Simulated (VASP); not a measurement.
# Si (I4/mmm) in VASP: further runs, part 2 of 2

VASP 6.6.1. Earlier steps stand in the parts before.

## (3) Single point, HF

This run uses another cell than the first one, of 15.76 Å³/atom, 1.128 times its volume.

Contents of POSCAR:

```
Si
1.0
   -1.6967656331      1.6967656331      1.3686859473
    1.6967656331     -1.6967656331      1.3686859473
    1.6967656331      1.6967656331     -1.3686859473
Si
1
Direct
    0.0000000000      0.0000000000      0.0000000000
```

Contents of INCAR.step1:

```
SYSTEM = Si
PREC = Accurate
ENCUT = 520
EDIFF = 1E-5
ISMEAR = -1
SIGMA = 0.05
LREAL = .False.
LASPH = .True.
NELM = 100
ALGO = Normal
ISIF = 2
LWAVE = .True.
LCHARG = .False.
GGA = PE
NBANDS = 8
```

Contents of INCAR.step2:

```
SYSTEM = Si
PREC = Accurate
ENCUT = 520
EDIFF = 1E-7
ISMEAR = -1
SIGMA = 0.05
LREAL = .False.
LASPH = .True.
NELM = 100
ALGO = Normal
ISIF = 2
LWAVE = .False.
LCHARG = .False.
GGA = PE
LHFCALC = .True.
AEXX = 1.0
ALDAC = 0.0
AGGAC = 0.0
PRECFOCK = Normal
ISTART = 1
NBANDS = 8
```

Contents of KPOINTS:

```
regular mesh
0
Gamma
  7 7 7
  0 0 0
```

Potentials or basis: VASP PAW PBE potentials, release 64 (Si).

Run with:

```bash
$ cat potpaw_PBE.64/Si/POTCAR > POTCAR
$ cp INCAR.step1 INCAR
$ mpirun -np 1 vasp_std > vasp.out
$ cp INCAR.step2 INCAR
$ mpirun -np 1 vasp_std > vasp.out
```

OUTCAR:

```text
SYSTEM = Si
   PREC = Accurate
   ENCUT = 520
   EDIFF = 1E-7
   ISMEAR = -1
   LREAL = .False.
   LASPH = .True.
   NELM = 100
   ISIF = 2
   GGA = PE
   LHFCALC = .True.
   AEXX = 1.0
   PRECFOCK = Normal
   ISTART = 1

 ion  position               nearest neighbor table
   1  0.000  0.000  0.000-

  LATTYP: Found a body centered tetragonal cell.
 ALAT       =     3.3935312662
 C/A-ratio  =     0.8066440766

  Lattice vectors:

 A1 = (  -1.6967656331,   1.6967656331,   1.3686859473)
 A2 = (   1.6967656331,  -1.6967656331,   1.3686859473)
 A3 = (   1.6967656331,   1.6967656331,  -1.3686859473)

Analysis of symmetry for initial positions (statically):
=====================================================================
 Subroutine PRICEL returns:
 Original cell was already a primitive cell.

 Routine SETGRP: Setting up the symmetry group for a
 body centered tetragonal supercell.

 Subroutine GETGRP returns: Found 16 space group operations
 (whereof 16 operations were pure point group operations)
 out of a pool of 16 trial point group operations.

The static configuration has the point symmetry D_4h.

Analysis of symmetry for dynamics (positions and initial velocities):
=====================================================================
 Subroutine PRICEL returns:
 Original cell was already a primitive cell.

 Routine SETGRP: Setting up the symmetry group for a
 body centered tetragonal supercell.

 Subroutine GETGRP returns: Found 16 space group operations
 (whereof 16 operations were pure point group operations)
 out of a pool of 16 trial point group operations.

The dynamic configuration has the point symmetry D_4h.
[... 120 lines left out ...]
  Thomas-Fermi vector in A             =   2.170868
   LORBIT       =      0    0 simple, 1 ext, 2 COOP (PROOUT), +10 PAW based schemes
   GGA     = PE    functional components
   LHFCALC =     T    Hartree Fock is set to
   PRECFOCK=normal    Normal, Fast or Accurate (Low or Medium for compatibility)
   ENCUT4O =  -1.0   cutoff for four orbital integrals eV
   NKREDX  =     1    reduce k-point grid by
   NKREDY  =     1    reduce k-point grid by
   NKREDZ  =     1    reduce k-point grid by
   AEXX    =    1.0000 exact exchange contribution
   HFSCREEN=    0.0000 screening length (either q_TF or 0.3 A-1)
   HFSCREENC=   0.0000 screening length for correlation (either q_TF or 0.3 A-1)
   ENCUTFOCK=  -1.0 apply spherical cutoff to Coloumb kernel
   IVDW    =     0    specifies the selected vdW correction
   LEPSILON=     F    determine dielectric tensor
   LRPA    =     F    only Hartree local field effects (RPA)
 non-spin polarized calculation
  energy-cutoff  :      520.00
  volume of cell :       15.76
 maximum number of plane-waves:       431
 NGX is ok and might be reduce to    24
  NGX = 16; NGY = 16; NGZ = 16

 number of electron       4.0000000 magnetization

 Free energy of the ion-electron system (eV)
  ---------------------------------------------------
  ext. energy  EPLUGINS =         0.00000000
  ---------------------------------------------------
  free energy    TOTEN  =        -7.79070663 eV

  energy without entropy =       -7.78750983  energy(sigma->0) =       -7.78910823

 E-fermi :  11.1644     XC(G=0):   0.0000

 val. band max:        9.4442474914   @ k =  -0.4286   0.1429   0.0000
 cond. band min:      11.1769853936   @ k =   0.2857   0.1429   0.1429
 fundamental gap:      1.7327379022
 Fermi energy:        11.1644196723

 k-point     1 :       0.0000    0.0000    0.0000
  band No.  band energies     occupation
      1     -12.1544      2.00000
      2      24.8576      0.00000
      3      24.8587      0.00000
      4      24.8587      0.00000
      5      28.6981      0.00000
      6      29.0673      0.00000
      7      31.4799      0.00000
      8      31.4799      0.00000
[... 243 lines left out ...]
 k-point    24 :      -0.4286    0.4286    0.1429
  band No.  band energies     occupation
      1      -4.8910      2.00000
      2       1.0865      2.00000
      3      21.8490      0.00000
      4      23.3510      0.00000
      5      24.8392      0.00000
      6      28.4689      0.00000
      7      30.4459      0.00000
      8      34.1470      0.00000

 [... further k-points ...]

------------------------ aborting loop because EDIFF is reached ----------------------------------------

  FORCE on cell =-STRESS in cart. coord.  units (eV):
  Direction    XX          YY          ZZ          XY          YZ          ZX
  --------------------------------------------------------------------------------------
  -------------------------------------------------------------------------------------
  Total       -0.0460542     -0.0460542     -0.0241752      0.0000000      0.0000000      0.0000000
  in kB       -4.6813655     -4.6813655     -2.4573877      0.0000000      0.0000000      0.0000000
  external PRESSURE =      -3.9400395 kB  Pullay stress =       0.0000000 kB

 VOLUME and BASIS-vectors are now :
 -----------------------------------------------------------------------------
  energy-cutoff  :      520.00
  volume of cell :       15.76
      direct lattice vectors                 reciprocal lattice vectors
    -1.696765633  1.696765633  1.368685947     0.000000000  0.294678293  0.365313899
     1.696765633 -1.696765633  1.368685947     0.294678293  0.000000000  0.365313899
     1.696765633  1.696765633 -1.368685947     0.294678293  0.294678293  0.000000000

 POSITION                                       TOTAL-FORCE (eV/Angst)
 -----------------------------------------------------------------------------------
      0.00000      0.00000      0.00000        -0.000000      0.000000     -0.000000
 -----------------------------------------------------------------------------------
    total drift:                                0.000000      0.000000      0.000000

  FREE ENERGIE OF THE ION-ELECTRON SYSTEM (eV)
  ---------------------------------------------------
  free  energy   TOTEN  =        -7.7907066275 eV

  energy  without entropy=       -7.7875098265  energy(sigma->0) =       -7.78910823
```

OUTCAR.step1:

```text
SYSTEM = Si
   PREC = Accurate
   ENCUT = 520
   EDIFF = 1E-5
   ISMEAR = -1
   LREAL = .False.
[... 483 lines left out ...]
 -----------------------------------------------------------------------------------
      0.00000      0.00000      0.00000         0.000000      0.000000      0.000000
 -----------------------------------------------------------------------------------
    total drift:                                0.000000     -0.000000     -0.000000

  FREE ENERGIE OF THE ION-ELECTRON SYSTEM (eV)
  ---------------------------------------------------
  free  energy   TOTEN  =        -4.9081421902 eV

  energy  without entropy=       -4.9017150411  energy(sigma->0) =       -4.90492862
```

OSZICAR.step1:

```text
N       E                     dE             d eps       ncg     rms          rms(c)
DAV:   1    -0.236199681961E+01   -0.23620E+01   -0.16039E+03   688   0.371E+02
DAV:   2    -0.490479690568E+01   -0.25428E+01   -0.23932E+01  1000   0.296E+01
DAV:   3    -0.492278720920E+01   -0.17990E-01   -0.17927E-01   720   0.247E+00
DAV:   4    -0.492280797671E+01   -0.20768E-04   -0.20768E-04  1056   0.924E-02
DAV:   5    -0.492280797770E+01   -0.98682E-09   -0.62219E-09   720   0.487E-04    0.232E+00
DAV:   6    -0.491339752891E+01    0.94104E-02   -0.38207E-03   736   0.268E-01    0.128E+00
DAV:   7    -0.490814575647E+01    0.52518E-02   -0.77258E-03   720   0.379E-01    0.131E-01
DAV:   8    -0.490814219016E+01    0.35663E-05   -0.39874E-05   984   0.487E-02
   1 F= -.49081422E+01 E0= -.49049286E+01  d E =-.642715E-02
```

Wall time 2.2 min (1 thread of Intel Xeon 6975P-C (Granite Rapids), shared host); peak memory 0.14 GiB.

Results:

| Property | Result |
| --- | --- |
| Free energy | -7.7907 eV |
| Pressure | -0.4 GPa |
| Band gap on the k mesh | zero (band 2 reaches 24.86 eV, above the bottom of band 3 at 4.57 eV) |

Caveat: the k points lie up to 0.42 Å⁻¹ apart; the PAW data sets were made with another functional, which shifts forces and pressure a little.

## (4) Relaxation of cell and atoms, HF

Contents of POSCAR:

```
Si
1.0
   -1.6269149300      1.6269149300      1.3203298500
    1.6269149300     -1.6269149300      1.3203298500
    1.6269149300      1.6269149300     -1.3203298500
Si
1
Direct
    0.0000000000      0.0000000000      0.0000000000
```

Contents of INCAR.step1:

```
PREC = Accurate
ENCUT = 600
EDIFF = 1E-5
ISMEAR = -1
SIGMA = 0.05
LREAL = F
LASPH = T
NELM = 100
ALGO = Normal
LWAVE = T
LCHARG = F
GGA = PE
NBANDS = 8
```

Contents of INCAR.step2:

```
PREC = Accurate
ENCUT = 600
EDIFF = 1E-6
ISMEAR = -1
SIGMA = 0.05
LREAL = F
LASPH = T
NELM = 100
ALGO = Normal
ISIF = 3
LWAVE = F
LCHARG = F
GGA = PE
LHFCALC = T
AEXX = 1.0
ALDAC = 0.0
AGGAC = 0.0
PRECFOCK = Normal
IBRION = 2
NSW = 60
EDIFFG = -0.01
ISTART = 1
```

Contents of KPOINTS:

```
regular mesh
0
Gamma
  7 7 7
```

Run with:

```bash
$ cat potpaw_PBE.64/Si/POTCAR > POTCAR
$ cp INCAR.step1 INCAR
$ mpirun -np 1 vasp_std > vasp.out
$ cp INCAR.step2 INCAR
$ mpirun -np 1 vasp_std > vasp.out
```

It took 8.7 min on 1 thread of Intel Xeon 6975P-C (Granite Rapids), shared host; peak memory 0.15 GiB.

Results (log left out):

```yaml
Free_energy: -7.7907 eV
Relaxed_volume: 15.67 Å³/atom
Relaxed_cell: a = 2.757 Å, b = 2.757 Å, c = 2.757 Å, α = 104.22°, β = 104.22°, γ = 120.57°
Space_group_after_relaxing_to_0.05_Å: I4/mmm (No. 139)
Energy_gained_by_relaxing: 48.0 meV/atom
Ionic_steps: 5
Pressure_after_relaxing: 0.0 GPa
Band_gap_on_the_k_mesh: zero (band 2 reaches 24.96 eV, above the bottom of band 3 at 4.61 eV)
```

The path:
| step | energy change (eV) | largest force (eV/Å) | pressure (GPa) | volume (Å³) |
| --- | --- | --- | --- | --- |
| 1 | 0.0000 | 0.0000 | 9.78 | 13.98 |
| 2 | -0.0463 | 0.0000 | -0.41 | 15.78 |
| 3 | -0.0468 | 0.0000 | 0.31 | 15.59 |
| 4 | -0.0462 | 0.0000 | -0.39 | 15.76 |
| 5 | -0.0480 | 0.0000 | 0.00 | 15.67 |

Final structure:
```
Si
1.0
    -1.69317    1.69317    1.36654
     1.69317   -1.69317    1.36654
     1.69317    1.69317   -1.36654
Si
1
Direct
  0.00000 0.00000 0.00000
```

Levels at points of the mesh, in eV from the Fermi level:
```csv
k point,band 1,band 2,band 3,band 4,band 5,band 6
"(0.00, 0.00, 0.00)",-23.39,13.72,13.77,13.77,17.58,18.00
```

Caveat: the k points lie up to 0.42 Å⁻¹ apart in the final cell; the PAW data sets were made with another functional, which shifts forces and pressure a little.

## (5) Single point, RPBE

Contents of INCAR:

```
SYSTEM = Si
ALGO     = Normal         ! electronic algorithm
EDIFF    = 1E-6           ! SCF threshold, eV
ENCUT    = 500            ! plane-wave cutoff, eV
GGA      = RP             ! functional
GGA_COMPAT= .FALSE.      
ISIF     = 2              ! what is computed and relaxed
ISMEAR   = 0              ! smearing method
LASPH    = .TRUE.         ! aspherical terms in the spheres
LCHARG   = .FALSE.        ! write CHGCAR
LREAL    = .FALSE.        ! projectors in reciprocal space
LWAVE    = .FALSE.        ! write WAVECAR
NBANDS   = 8              ! bands
NELM     = 120            ! most SCF steps
PREC     = Accurate       ! precision mode
SIGMA    = 0.1            ! smearing width, eV
```

Contents of KPOINTS:

```
k-points
0
G
  13 13 13
  0 0 0
```

Contents of POSCAR:

```
Si
1.0
    2.6527297800      0.0000000000      0.0000000000
   -1.3384075113      2.2903363551      0.0000000000
   -0.6571611342     -1.1451681774      2.3008051580
Si
1
Direct
    0.0000000000      0.0000000000      0.0000000000
```

Potentials or basis: VASP PAW PBE potentials, release 64 (Si).

Run with:

```bash
$ cat potpaw_PBE.64/Si/POTCAR > POTCAR
$ mpirun -np 1 vasp_std > vasp.out
```

OUTCAR:

```text
SYSTEM = Si
   EDIFF = 1E-6
   ENCUT = 500
   GGA = RP
   ISIF = 2
   ISMEAR = 0
   LASPH = .TRUE.
   LREAL = .FALSE.
   NELM = 120
   PREC = Accurate

 ion  position               nearest neighbor table
   1  0.000  0.000  0.000-

  LATTYP: Found a body centered tetragonal cell.
 ALAT       =     3.2538298587
 C/A-ratio  =     0.8115543263

  Lattice vectors:

 A1 = (   2.6527297800,   0.0000000000,   0.0000000000)
 A2 = (  -1.3384075113,   2.2903363551,   0.0000000000)
 A3 = (  -0.6571611342,  -1.1451681774,   2.3008051580)

Analysis of symmetry for initial positions (statically):
=====================================================================
 Subroutine PRICEL returns:
 Original cell was already a primitive cell.

 Routine SETGRP: Setting up the symmetry group for a
 body centered tetragonal supercell.

 Subroutine GETGRP returns: Found 16 space group operations
 (whereof 16 operations were pure point group operations)
 out of a pool of 16 trial point group operations.
[... 160 lines left out ...]

 E-fermi :  10.6384     XC(G=0): -11.3125

 val. band max:       10.6085242632   @ k =   0.4615   0.1538   0.0769
 cond. band min:      10.6466112774   @ k =  -0.3846   0.0769   0.0000
 fundamental gap:      0.0380870142
 Fermi energy:        10.6383722204

 k-point     1 :       0.0000    0.0000    0.0000
  band No.  band energies     occupation
      1      -4.0920      2.00000
      2      20.1663      0.00000
      3      20.9015      0.00000
      4      20.9015      0.00000
      5      23.6158      0.00000
      6      24.7310      0.00000
      7      25.8495      0.00000
      8      25.8495      0.00000
[... 243 lines left out ...]
 k-point    24 :       0.4615    0.1538    0.0000
  band No.  band energies     occupation
      1       3.1517      2.00000
      2       6.7938      2.00000
      3      11.1559      0.00000
      4      16.2909      0.00000
      5      19.6240      0.00000
      6      24.1642      0.00000
      7      27.9237      0.00000
      8      34.1918      0.00000

 [... further k-points ...]

------------------------ aborting loop because EDIFF is reached ----------------------------------------

  FORCE on cell =-STRESS in cart. coord.  units (eV):
  Direction    XX          YY          ZZ          XY          YZ          ZX
  --------------------------------------------------------------------------------------
  -------------------------------------------------------------------------------------
  Total        0.3974595      0.2592517      0.4653199     -0.1182534      0.0000000      0.0000000
  in kB       45.5545091     29.7139309     53.3322691    -13.5535149      0.0000000      0.0000000
  external PRESSURE =      42.8669031 kB  Pullay stress =       0.0000000 kB

 VOLUME and BASIS-vectors are now :
 -----------------------------------------------------------------------------
  energy-cutoff  :      500.00
  volume of cell :       13.98
      direct lattice vectors                 reciprocal lattice vectors
     2.652729780  0.000000000  0.000000000     0.376970171  0.220290661  0.217315229
    -1.338407511  2.290336355  0.000000000     0.000000000  0.436617092  0.217315229
    -0.657161134 -1.145168177  2.300805158     0.000000000  0.000000000  0.434630458

 POSITION                                       TOTAL-FORCE (eV/Angst)
 -----------------------------------------------------------------------------------
      0.00000      0.00000      0.00000         0.000000      0.000000      0.000000
 -----------------------------------------------------------------------------------
    total drift:                               -0.000000      0.000000      0.000000

  FREE ENERGIE OF THE ION-ELECTRON SYSTEM (eV)
  ---------------------------------------------------
  free  energy   TOTEN  =        -4.6287626933 eV

  energy  without entropy=       -4.6255574299  energy(sigma->0) =       -4.62716006
```

OSZICAR:

```text
N       E                     dE             d eps       ncg     rms          rms(c)
DAV:   1    -0.218428495416E+01   -0.21843E+01   -0.18555E+03  3408   0.376E+02
DAV:   2    -0.463866859877E+01   -0.24544E+01   -0.23763E+01  4696   0.300E+01
DAV:   3    -0.465066217921E+01   -0.11994E-01   -0.11970E-01  3648   0.221E+00
DAV:   4    -0.465067256272E+01   -0.10384E-04   -0.10385E-04  5184   0.693E-02
DAV:   5    -0.465067256559E+01   -0.28761E-08   -0.18823E-08  3608   0.479E-04    0.356E+00
DAV:   6    -0.463695555832E+01    0.13717E-01   -0.40604E-03  3520   0.289E-01    0.196E+00
DAV:   7    -0.462879294201E+01    0.81626E-02   -0.85525E-03  3672   0.419E-01    0.188E-01
DAV:   8    -0.462876280554E+01    0.30136E-04   -0.48432E-05  4808   0.518E-02    0.109E-02
DAV:   9    -0.462876269330E+01    0.11224E-06   -0.11459E-06  3736   0.556E-03
   1 F= -.46287627E+01 E0= -.46271601E+01  d E =-.320526E-02
```

stdout:

```text
POSCAR found type information on POSCAR Si
 POSCAR found :  1 types and       1 ions
 scaLAPACK will be used
 -----------------------------------------------------------------------------
|                                                                             |
|                                                                             |
|     You enforced a specific xc type in the INCAR file but a different       |
|     I HOPE YOU KNOW WHAT YOU ARE DOING!                                     |
|                                                                             |
 -----------------------------------------------------------------------------

 LDA part: xc-table for (Slater+PW92), standard interpolation
 POSCAR, INCAR and KPOINTS ok, starting setup
 FFT: planning ... GRIDC
 FFT: planning ... GRID_SOFT
 FFT: planning ... GRID
 WAVECAR not read
 entering main loop
```

Wall time 8.8 s (1 thread of Intel Xeon Platinum 8488C (Sapphire Rapids), shared host); peak memory 0.12 GiB.

What came out:

```yaml
Free_energy: -4.6288 eV
Pressure: 4.3 GPa
Band_gap_on_the_k_mesh: zero (band 2 reaches 20.42 eV, above the bottom of band 3 at 7.10 eV)
```

Levels at points of the mesh, in eV from the Fermi level:
| k point | band 1 | band 2 | band 3 | band 4 | band 5 | band 6 | band 7 |
| --- | --- | --- | --- | --- | --- | --- | --- |
| (0.00, 0.00, 0.00) | -14.73 | 9.53 | 10.26 | 10.26 | 12.98 | 14.09 | 15.21 |

Caveat: the PAW data sets were made with another functional, which shifts forces and pressure a little.

## (6) Overview

```tsv
task	level	cell	k mesh	cutoff (eV)	smearing	grid for exact exchange (PRECFOCK)	gap on the mesh (eV)	pressure (GPa)
single point	HF	a = 2.653 Å, angles 104.3, 104.3, 120.3°, 1 atom	7 × 7 × 7	520	fermi-dirac 0.05 eV	Normal	none	9.8
single point	HF	a = 2.762 Å, angles 104.2, 104.2, 120.6°, 1 atom	7 × 7 × 7	520	fermi-dirac 0.05 eV	Normal	none	-0.4
relaxation of cell and atoms	HF	relaxed from a = 2.653 Å, angles 104.3, 104.3, 120.3°, 1 atom	7 × 7 × 7	600	fermi-dirac 0.05 eV	Normal	none	0.0
single point	RPBE	a = 2.653 Å, angles 104.3, 104.3, 120.3°, 1 atom	13 × 13 × 13	500	gaussian 0.1 eV	-	none	4.3
```

Alike in all rows: potentials or basis VASP PAW PBE potentials, release 64 (Si); no spin polarisation.

Caveats: some runs use coarse meshes; the PAW data sets were made with another functional, which shifts forces and pressure a little.

Total energies depend on the potentials used, so only differences within one code and one set of settings carry meaning.
